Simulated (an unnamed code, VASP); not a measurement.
# Ga27SiAs26: VASP beside the unnamed code

One calculation is typed for both programs; each brings its own data sets and cutoff. How far apart do they land? The structure shown is the end of the VASP relaxation below.

Calculated with the unnamed code; plane waves, with VASP 6.6.1 beside it; single point at PBEsol.

## (1) Starting point

The cell holds 54 atoms: 1 Si, 26 As and 27 Ga. Its edges and angles: a = 12.054 Å, b = 12.054 Å, c = 12.054 Å, α = 60.0°, β = 60.0°, γ = 60.0°. It derives from GaAs. Nearest the centre at fractional (0.250, 0.250, 0.250): Si1 at 0.02 Å, Ga32 at 2.38 Å, Ga38 at 2.39 Å, Ga40 at 2.39 Å, Ga41 at 2.41 Å, As3 at 4.00 Å, As20 at 4.01 Å, As19 at 4.01 Å.

## (2) VASP: relaxation, PBEsol

This run makes the geometry at which the two programs are then compared.

Lines of VASP's logs that name or quote its potential files are left out.

The input, INCAR:

```
SYSTEM = Ga27SiAs26
PREC = Normal
ENCUT = 300
EDIFF = 1E-05
NELM = 120
ISMEAR = 0
SIGMA = 0.05
LREAL = Auto
ALGO = Fast
GGA = PS
ISPIN = 2
MAGMOM = 0.6 0 0 0 0 0 0 0 0 0 0 0 0 0 0 0 0 0 0 0 0 0 0 0 0 0 0 0 0 0 0 0.6 0 0 0 0 0 0.6 0 0.6 0 0 0 0 0 0 0 0 0 0 0 0 0 0
LORBIT = 11
LWAVE = True
LCHARG = .TRUE.
KPAR = 4
NCORE = 2
IBRION = 2
NSW = 50
ISIF = 2
EDIFFG = -0.03
POTIM = 0.4
MAXMIX = 40
ISYM = 0
```

The input, POSCAR:

```
Ga27SiAs26
1.0
    0.0000000000      8.5235662125      8.5235662125
    8.5235662125      0.0000000000      8.5235662125
    8.5235662125      8.5235662125      0.0000000000
Si As Ga
1 26 27
Direct
    0.2506732900      0.2515807800      0.2488617500
    0.2500000000      0.2500000000      0.5833333300
    0.2500000000      0.2500000000      0.9166666700
    0.2500000000      0.5833333300      0.2500000000
    0.2500000000      0.5833333300      0.5833333300
    0.2500000000      0.5833333300      0.9166666700
    0.2500000000      0.9166666700      0.2500000000
    0.2500000000      0.9166666700      0.5833333300
    0.2500000000      0.9166666700      0.9166666700
    0.5833333300      0.2500000000      0.2500000000
    0.5833333300      0.2500000000      0.5833333300
    0.5833333300      0.2500000000      0.9166666700
    0.5833333300      0.5833333300      0.2500000000
    0.5833333300      0.5833333300      0.5833333300
    0.5833333300      0.5833333300      0.9166666700
    0.5833333300      0.9166666700      0.2500000000
    0.5833333300      0.9166666700      0.5833333300
    0.5833333300      0.9166666700      0.9166666700
    0.9166666700      0.2500000000      0.2500000000
    0.9166666700      0.2500000000      0.5833333300
    0.9166666700      0.2500000000      0.9166666700
    0.9166666700      0.5833333300      0.2500000000
    0.9166666700      0.5833333300      0.5833333300
    0.9166666700      0.5833333300      0.9166666700
    0.9166666700      0.9166666700      0.2500000000
    0.9166666700      0.9166666700      0.5833333300
    0.9166666700      0.9166666700      0.9166666700
    0.0000000000      0.0000000000      0.0000000000
    0.0000000000      0.0000000000      0.3333333300
    0.0000000000      0.0000000000      0.6666666700
    0.0000000000      0.3333333300      0.0000000000
    0.0035490800      0.3334146100      0.3306634100
    0.0000000000      0.3333333300      0.6666666700
    0.0000000000      0.6666666700      0.0000000000
    0.0000000000      0.6666666700      0.3333333300
    0.0000000000      0.6666666700      0.6666666700
    0.3333333300      0.0000000000      0.0000000000
    0.3333634800      0.0006812200      0.3330367400
    0.3333333300      0.0000000000      0.6666666700
    0.3355903200      0.3351762700      0.0007126600
    0.3335657800      0.3333669500      0.3360717500
    0.3333333300      0.3333333300      0.6666666700
    0.3333333300      0.6666666700      0.0000000000
    0.3333333300      0.6666666700      0.3333333300
    0.3333333300      0.6666666700      0.6666666700
    0.6666666700      0.0000000000      0.0000000000
    0.6666666700      0.0000000000      0.3333333300
    0.6666666700      0.0000000000      0.6666666700
    0.6666666700      0.3333333300      0.0000000000
    0.6666666700      0.3333333300      0.3333333300
    0.6666666700      0.3333333300      0.6666666700
    0.6666666700      0.6666666700      0.0000000000
    0.6666666700      0.6666666700      0.3333333300
    0.6666666700      0.6666666700      0.6666666700
```

The input, KPOINTS:

```
Automatic mesh
0
Gamma
2 2 2
0 0 0
```

PAW data sets: Si, As and Ga (PBE family, release 64).

Command:

```
mpirun -np 8 vasp_std
```

Numbers of over 12 decimals in the logs are rounded to 6 here.

The program printed:

```text
[banner, memory and clock lines left out]
running    8 mpi-ranks, on    1 nodes
[...]
|                                                                             |
|               ----> ADVICE to this user running VASP <----                  |
|                                                                             |
|     You enforced a specific xc type in the INCAR file but a different       |
|     [... a line on the potential file left out ...]
|     I HOPE YOU KNOW WHAT YOU ARE DOING!                                     |
|                                                                             |

 LDA part: xc-table for (Slater+PW92), standard interpolation
 POSCAR, INCAR and KPOINTS ok, starting setup
[...]
entering main loop
       N       E                     dE             d eps       ncg     rms          rms(c)
DAV:   1     0.655380904443E+03    0.65538E+03   -0.58114E+04  4352   0.834E+02
DAV:   2    -0.176401955035E+03   -0.83178E+03   -0.80008E+03  5184   0.163E+02
DAV:   3    -0.246916378170E+03   -0.70514E+02   -0.69495E+02  5232   0.487E+01
DAV:   4    -0.248686287027E+03   -0.17699E+01   -0.17543E+01  5272   0.800E+00
[...]
RMM:  13    -0.243593698835E+03   -0.12494E-03   -0.44865E-04  4472   0.369E-02    0.289E-02
RMM:  14    -0.243593701100E+03   -0.22648E-05   -0.10279E-04  4083   0.171E-02    0.103E-02
RMM:  15    -0.243593704101E+03   -0.30011E-05   -0.29020E-05  2982   0.843E-03
   1 F= -.24359370E+03 E0= -.24358723E+03  d E =-.243594E+03  mag=     0.0016
[... from here on, the cycles between the ionic steps are left out ...]
   2 F= -.24365957E+03 E0= -.24365261E+03  d E =-.658674E-01  mag=    -0.0007
   3 F= -.24368649E+03 E0= -.24367925E+03  d E =-.927878E-01  mag=    -0.0002
   4 F= -.24369726E+03 E0= -.24368999E+03  d E =-.107714E-01  mag=    -0.0000
   5 F= -.24370109E+03 E0= -.24369382E+03  d E =-.145994E-01  mag=    -0.0001
   6 F= -.24370225E+03 E0= -.24369498E+03  d E =-.116249E-02  mag=     0.0002
 trial-energy change:   -0.001162  1 .order   -0.001141   -0.001627   -0.000656
 step:   2.4698(harm=  2.4698)  dis= 0.00369  next Energy=  -243.702454 (dE=-0.136E-02)
 reached required accuracy - stopping structural energy minimisation
 writing wavefunctions
```

Hardware: 8 MPI ranks of AMD EPYC 7R43 (Zen 3), shared host.

Parts of OUTCAR (step 2):

```text
  FREE ENERGIE OF THE ION-ELECTRON SYSTEM (eV)
  ---------------------------------------------------
  free  energy   TOTEN  =      -243.7022538361 eV

  energy  without entropy=     -243.6876984329  energy(sigma->0) =     -243.69497613

 reached required accuracy - stopping structural energy minimisation

 magnetization (x)
# of ion       s       p       d       tot
------------------------------------------
    1        0.000   0.000   0.000   0.000
    2        0.000   0.000   0.000   0.000
    3        0.000   0.000   0.000   0.000
    4        0.000   0.000   0.000   0.000
    5       -0.000   0.000   0.000   0.000
    6        0.000   0.000   0.000   0.000
    7        0.000   0.000   0.000   0.000
    8       -0.000   0.000   0.000   0.000
    9       -0.000   0.000  -0.000  -0.000
   10        0.000   0.000   0.000   0.000
   11       -0.000   0.000   0.000  -0.000
   12       -0.000   0.000   0.000   0.000
   13       -0.000   0.000   0.000   0.000
[...]
--------------------------------------------------
tot         -0.000   0.000   0.000   0.000

[... 1 further part left out ...]
```

The PAW data sets were made with PBE, which is usual practice but a small mismatch for other functionals. The data set Ga keeps the semicore shell frozen, which is cheaper and a little less accurate.

[end of part 1 of 2]

[Lines on the potential files, build, host, timing and source positions are cut from VASP's logs without a mark.]

[Logs are printed without paths, hosts, clocks, repeated set-up lines and the standing remarks that a program may print on its own settings, such as how far it seeks lower states.]

[Hosts, paths, dates, database ids (printed as entryN), source tags and the programs' standing remarks are cut or masked in the printed files.]
